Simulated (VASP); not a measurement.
# A VASP study of Co3Sn2S2 (r2SCAN): structure first, properties next, part 2 of 7

What structure and properties does r2SCAN give Co3Sn2S2, and how near are they to the measured ones? The start is a cell from a database of measured crystal structures.

VASP 6.6.1; r2SCAN, spin-polarised from a ferromagnetic start; plane waves and PAW (Co, Sn_d, S).

Still holding for the runs below: The magnetic state follows from one typed start and may not be the lowest. The k-mesh is coarse for a metal.

So far. Step 2 (Relaxing cell and atoms (r2SCAN)): It ends with a largest force of 0.006 eV/Å and a pressure of -0.05 GPa. The volume lies -0.7 % from that of the database's start, which holds the thermal and zero-point expansion of its experiment.

## (3) Single point with fields (r2SCAN)

A single point on the relaxed cell gives a clean self-consistent state, with density, ELF and potential written out.

Contents of INCAR:

```
SYSTEM = Co3Sn2S2
PREC = Accurate
ENCUT = 400
EDIFF = 1E-06
NELM = 100
ISMEAR = 0
SIGMA = 0.05
LREAL = .FALSE.
ALGO = Normal
METAGGA = R2SCAN
LASPH = .TRUE.
NBANDS = 49
ISPIN = 2
MAGMOM = 2 2 2 0 0 0 0
LMAXMIX = 4
LORBIT = 11
LWAVE = .FALSE.
LCHARG = .TRUE.
ISIF = 2
LELF = .TRUE.
LVHAR = .TRUE.
```

Contents of POSCAR:

```
Co3Sn2S2
1.0
    2.6813236735      1.5480629447      4.3361437260
   -2.6813236735      1.5480629447      4.3361437260
    0.0000000000     -3.0961258894      4.3361437260
Co Sn S
3 2 2
Direct
    0.0000000000      0.0000000000      0.5000000000
    0.5000000000      0.0000000000      0.0000000000
    0.0000000000      0.5000000000      0.0000000000
    0.5000000000      0.5000000000      0.5000000000
    0.0000000000      0.0000000000      0.0000000000
    0.2804100339      0.2804100339      0.2804100339
    0.7195899661      0.7195899661      0.7195899661
```

Contents of KPOINTS:

```
Automatic mesh
0
Gamma
5 5 5
0 0 0
```

PAW data sets: Co, Sn_d and S (PBE family, release 64).

Command:

```
$ mpirun -np 4 vasp_std
```

The log of the run:

```text
[banner, memory and clock lines left out]
running    4 mpi-ranks, on    1 nodes
 distrk:  each k-point on    4 cores,    1 groups
 distr:  one band on    1 cores,    4 groups

 POSCAR found type information on POSCAR CoSnS
 POSCAR found :  3 types and       7 ions
 [... a notice as in an earlier step ...]

 LDA part: xc-table for (None), standard interpolation
|                                                                             |
|           W    W    AA    RRRRR   N    N  II  N    N   GGGG   !!!           |
|           W    W   A  A   R    R  NN   N  II  NN   N  G    G  !!!           |
|           W    W  A    A  R    R  N N  N  II  N N  N  G       !!!           |
|           W WW W  AAAAAA  RRRRR   N  N N  II  N  N N  G  GGG   !            |
|           WW  WW  A    A  R   R   N   NN  II  N   NN  G    G                |
|           W    W  A    A  R    R  N    N  II  N    N   GGGG   !!!           |
|                                                                             |
|     The number of bands has been changed from the values supplied in        |
|     The orbitals not found in the WAVECAR file will be initialized with     |
|     random numbers, which is usually adequate. For correlated               |
|     calculations, however, you should redo the groundstate calculation.     |
|     I found NBANDS = 49. Now, NBANDS = 52.                                  |
|                                                                             |

 POSCAR, INCAR and KPOINTS ok, starting setup
 FFT: planning ... GRIDC
 FFT: planning ... GRID_SOFT
 FFT: planning ... GRID
 WAVECAR not read
 entering main loop
       N       E                     dE             d eps       ncg     rms          rms(c)
DAV:   1     0.552345578883E+03    0.55235E+03   -0.24544E+04  4156   0.160E+03
DAV:   2    -0.160943878115E+02   -0.56844E+03   -0.53027E+03  3952   0.440E+02
DAV:   3    -0.115057065227E+03   -0.98963E+02   -0.94377E+02  4244   0.168E+02
DAV:   4    -0.120826582551E+03   -0.57695E+01   -0.57090E+01  4636   0.437E+01
DAV:   5    -0.121006907077E+03   -0.18032E+00   -0.18021E+00  5224   0.729E+00    0.269E+01
DAV:   6    -0.119820888326E+03    0.11860E+01   -0.58335E+01  4628   0.935E+01    0.362E+01
DAV:   7    -0.106697375510E+03    0.13124E+02   -0.21578E+01  4772   0.654E+01    0.956E+00
DAV:   8    -0.107260092411E+03   -0.56272E+00   -0.30060E+00  5684   0.146E+01    0.539E+00
DAV:   9    -0.107274379847E+03   -0.14287E-01   -0.55093E-01  5256   0.595E+00    0.265E+00
DAV:  10    -0.107291434139E+03   -0.17054E-01   -0.84930E-02  4768   0.255E+00    0.113E+00
DAV:  11    -0.107300747824E+03   -0.93137E-02   -0.20432E-02  5548   0.106E+00    0.628E-01
DAV:  12    -0.107303611964E+03   -0.28641E-02   -0.57025E-03  5328   0.469E-01    0.214E-01
DAV:  13    -0.107303985902E+03   -0.37394E-03   -0.71301E-04  5208   0.189E-01    0.103E-01
DAV:  14    -0.107304047513E+03   -0.61611E-04   -0.13788E-04  5184   0.748E-02    0.547E-02
DAV:  15    -0.107304095769E+03   -0.48256E-04   -0.36153E-05  5096   0.520E-02    0.194E-02
DAV:  16    -0.107304103485E+03   -0.77168E-05   -0.11461E-05  4456   0.218E-02    0.665E-03
DAV:  17    -0.107304104018E+03   -0.53220E-06   -0.15935E-06  3152   0.958E-03
   1 F= -.10730410E+03 E0= -.10730278E+03  d E =-.265477E-02  mag=     0.9999
```

It took 88 s on 4 MPI ranks of Intel Xeon 6975P-C (Granite Rapids), shared host; peak memory 0.74 GiB; 5.8 min of CPU time.

From OUTCAR (step 3):

```text
  LATTYP: Found a trigonal (rhomboedric) cell.
 ALAT       =     5.3280519832
 COS(alpha) =     0.4934858596

The static configuration has the point symmetry D_3d.

 Found     19 irreducible k-points:

   k-points           NKPTS =     19   k-points in BZ     NKDIM =     19   number of bands    NBANDS=     52

   ENCUT  =  400.0 eV  29.40 Ry    5.42 a.u.   8.69  8.69  8.69*2*pi/ulx,y,z

   NELECT =      67.0000    total number of electrons

 E-fermi :   9.7019

 spin component 1
 k-point     1 :       0.0000    0.0000    0.0000
  band No.  band energies     occupation
    ...
     32       8.7408      1.00000
     33       8.7408      1.00000
     34       9.0742      1.00000
     35       9.6656      0.84801
     36       9.6656      0.84801
     37       9.9583      0.00000
     38      10.6063      0.00000
     39      13.3857      0.00000
     40      13.3857      0.00000
     41      13.8295      0.00000
    ...

 k-point     2 :       0.2000   -0.0000    0.0000
  band No.  band energies     occupation
    ...
     30       8.4033      1.00000
     31       8.4484      1.00000
     32       8.7439      1.00000
     33       8.8420      1.00000
     34       9.2963      1.00000
     35       9.7247      0.25957
     36       9.8831      0.00000
     37      10.7778      0.00000
     38      10.9554      0.00000
     39      12.7522      0.00000
    ...

 k-point     3 :       0.4000   -0.0000    0.0000
  band No.  band energies     occupation
    ...
     30       8.3968      1.00000
     31       8.6050      1.00000
     32       8.6120      1.00000
     33       9.1988      1.00000
     34       9.6404      0.95910
     35       9.7364      0.16484
     36      10.5196      0.00000
     37      10.7838      0.00000
     38      12.1470      0.00000
     39      12.4869      0.00000
    ...

 k-point     4 :       0.2000    0.2000    0.0000
  band No.  band energies     occupation
    ...
     30       8.4477      1.00000
     31       8.5186      1.00000
     32       8.7039      1.00000
     33       8.8236      1.00000
     34       9.1714      1.00000
     35      10.0439      0.00000
     36      10.3537      0.00000
     37      10.7068      0.00000
     38      11.1898      0.00000
     39      12.2375      0.00000
    ...

  Total       -0.0549614     -0.0549614     -0.0454495      0.0000000      0.0000000      0.0000000
  in kB       -0.8154094     -0.8154094     -0.6742899      0.0000000      0.0000000      0.0000000
  external PRESSURE =      -0.7683696 kB  Pullay stress =       0.0000000 kB

  energy-cutoff  :      400.00
  volume of cell :      107.99
      direct lattice vectors                 reciprocal lattice vectors
     2.681323674  1.548062945  4.336143726     0.186475063  0.107661428  0.076873221
    -2.681323674  1.548062945  4.336143726    -0.186475063  0.107661428  0.076873221
     0.000000000 -3.096125889  4.336143726     0.000000000 -0.215322855  0.076873221

 POSITION                                       TOTAL-FORCE (eV/Angst)
 -----------------------------------------------------------------------------------
      0.00000     -1.54806      2.16807         0.000000     -0.000000     -0.000000
      1.34066      0.77403      2.16807         0.000000     -0.000000     -0.000000
     -1.34066      0.77403      2.16807        -0.000000     -0.000000      0.000000
      0.00000      0.00000      6.50422        -0.000000     -0.000000      0.000000
      0.00000      0.00000      0.00000        -0.000000     -0.000000     -0.000000
      0.00000      0.00000      3.64769        -0.000000     -0.000000     -0.006332
      0.00000      0.00000      9.36074        -0.000000      0.000000      0.006332
 -----------------------------------------------------------------------------------
    total drift:                               -0.000000      0.000000      0.000000

  FREE ENERGIE OF THE ION-ELECTRON SYSTEM (eV)
  ---------------------------------------------------
  free  energy   TOTEN  =      -107.3041040175 eV

  energy  without entropy=     -107.3014492503  energy(sigma->0) =     -107.30277663

 total charge
# of ion       s       p       d       tot
------------------------------------------
    1        0.427   0.582   7.500   8.510
    2        0.427   0.582   7.500   8.510
    3        0.427   0.582   7.500   8.510
    4        1.138   1.099  10.043  12.280
    5        1.143   1.083  10.040  12.265
    6        1.331   2.394   0.000   3.725
    7        1.331   2.394   0.000   3.725
--------------------------------------------------
tot          6.225   8.716  42.583  57.524

[... 3 parts as in an earlier step ...]

[... 11 further parts left out ...]
```

With spin, VASP writes an ELF for each channel.

Numbers from this step:

```
electronic steps                                  : 17
bands                                             : 52
free energy (TOTEN)                               : -107.3041 eV
energy at zero smearing                           : -107.3028 eV
pressure                                          : -0.07684 GPa
moment of the cell, from the last line of the log : 0.9999 μB
```

Valence electrons inside each PAW sphere by angular momentum. Sphere charges, by row:

```
atom  s (e)  p (e)  d (e)  tot (e)
 Co1  0.427  0.582    7.5     8.51
 Co2  0.427  0.582    7.5     8.51
 Co3  0.427  0.582    7.5     8.51
 Sn4  1.138  1.099  10.04    12.28
 Sn5  1.143  1.083  10.04    12.27
  S6  1.331  2.394      0    3.725
  S7  1.331  2.394      0    3.725
```

Spin density in the ac plane of the conventional cell at fractional y = 0.000, with atoms of Co and Sn and S within 0.2 Å of it.

Ten even steps from '0' (-0.01 e/Å³) to '9' (0.52 e/Å³), each cell a mean:
```
000000000000000
000000000000000
000000000000000
000100000001100
000000000000000
000000000000000
000000000000000
000000000000000
000000000000000
000000000000000
000000021000000
000000497100000
000000275000000
000000000000000
000000000000000
000000000000000
000000000000000
000000000000000
000000000000000
000100000001100
000100000001000
000000000000000
000000000000000
000000000000000
```
Columns run along a (5.4 Å), rows up along c (13.0 Å), edges of the conventional cell, whose origin can differ from the input's. Atoms in or near the plane, at fractional coordinates: Co at (0.50, 0.50), Sn at (0.00, 0.50), Sn at (0.00, 0.00), S at (0.00, 0.28), S at (0.00, 0.72).

Electrostatic potential energy in the ac plane of the conventional cell at fractional y = 0.000, with atoms of Co and Sn and S within 0.2 Å of it. With pseudopotentials it is smooth inside the atoms' cores, unlike the true potential.

Ten even steps from '_' (-90 eV) to '@' (3 eV), each cell a mean:
```
__::**@@@@@@@@@@@@@@@@@@%%==__
**##@@@@@@@@@@@@@@@@@@@@@@%%**
@@@@@@@@@@@@@@@@@@@@@@@@@@@@@@
@@@@@@%%%%@@@@@@@@@@%%%%%%@@@@
@@@@@@%%%%@@@@@@@@@@%%%%%%@@@@
--**%%@@@@@@@@@@@@@@@@@@@@##==
__..##@@@@@@@@@@@@@@@@@@@@==__
::++%%@@@@@@@@@@@@@@@@@@@@##--
@@@@@@@@@@@@@@@@@@@@@@@@@@@@@@
@@@@@@@@@@@@@@@@@@@@@@@@@@@@@@
==++%%@@@@@@%%####@@@@@@@@##==
__..++@@@@%%--__..**@@@@##--__
__::**@@@@%%++..--##@@@@%%==__
**##@@@@@@@@@@%%%%@@@@@@@@%%**
@@@@@@@@@@@@@@@@@@@@@@@@@@@@@@
%%%%@@@@@@@@@@@@@@@@@@@@@@@@%%
__--%%@@@@@@@@@@@@@@@@@@@@++..
__::##@@@@@@@@@@@@@@@@@@@@++__
**##@@@@@@@@@@@@@@@@@@@@@@%%**
@@@@@@%%%%@@@@@@@@@@%%%%%%@@@@
@@@@@@%%%%@@@@@@@@@@%%%%%%@@@@
@@@@@@@@@@@@@@@@@@@@@@@@@@@@@@
==**%%@@@@@@@@@@@@@@@@@@@@##==
__..++@@@@@@@@@@@@@@@@@@##--__
```
Columns run along a (5.4 Å; values clipped at the 3rd and 97th percentile), rows up along c (13.0 Å), edges of the conventional cell, whose origin can differ from the input's. Atoms in or near the plane, at fractional coordinates: Co at (0.50, 0.50), Sn at (0.00, 0.50), Sn at (0.00, 0.00), S at (0.00, 0.28), S at (0.00, 0.72).

ELF of up spins in the ac plane of the conventional cell at fractional y = 0.000, with atoms of Co and Sn and S within 0.2 Å of it. It is the smooth field of the valence electrons, not physical close to the nuclei.

Ten even steps from '_' (0.01) to '@' (0.88), each cell a mean:
```
..::==--..__________..::----..
======--::..........::----====
==----::::::::::::::::::::----
::::::....::------::::..::::::
++==--::::::--==--::::::::--++
##%%##==::::::----::::--**%%##
==##@@**::............==%%@@++
@@@@%%++..__......____--##@@@@
@@%%++..__..::::::..____--##%%
--::......::::----::......::--
::------::::::....::::--------
....====--..______..::====--..
..::====--::______..::====--..
----::::::::::::::::::::::----
====::......::----::..__..--==
@@@@**::__....::::..__..++%%@@
##@@@@**::__..........==%%@@%%
==%%%%**::....::....::==%%@@**
####**--::::------::::::==####
==--::::..::--==--::::..::::--
::::::..::::::----::::..::::::
====--::::::::::::::::::----==
--====--::............----==--
::..----..__________..::--::..
```
Columns run along a (5.4 Å), rows up along c (13.0 Å), edges of the conventional cell, whose origin can differ from the input's. Atoms in or near the plane, at fractional coordinates: Co at (0.50, 0.50), Sn at (0.00, 0.50), Sn at (0.00, 0.00), S at (0.00, 0.28), S at (0.00, 0.72).

In this run the pressure is -0.08 GPa, small enough to go on.

(Part 2 of 7 ends here.)

[Lines on the potential files, build, host, timing and source positions are cut from VASP's logs without a mark.]

[Logs are printed without paths, hosts, clocks, repeated set-up lines and the standing remarks that a program may print on its own settings, such as how far it seeks lower states.]

[Hosts, paths, dates, database ids (printed as entryN), source tags and the programs' standing remarks are cut or masked in the printed files.]

[A measured line is paired with the nearest computed mode of its activity, which favours agreement.]

[In band tables of VASP the shares of atoms and orbitals are scaled to a sum of 1 inside the atoms' spheres.]
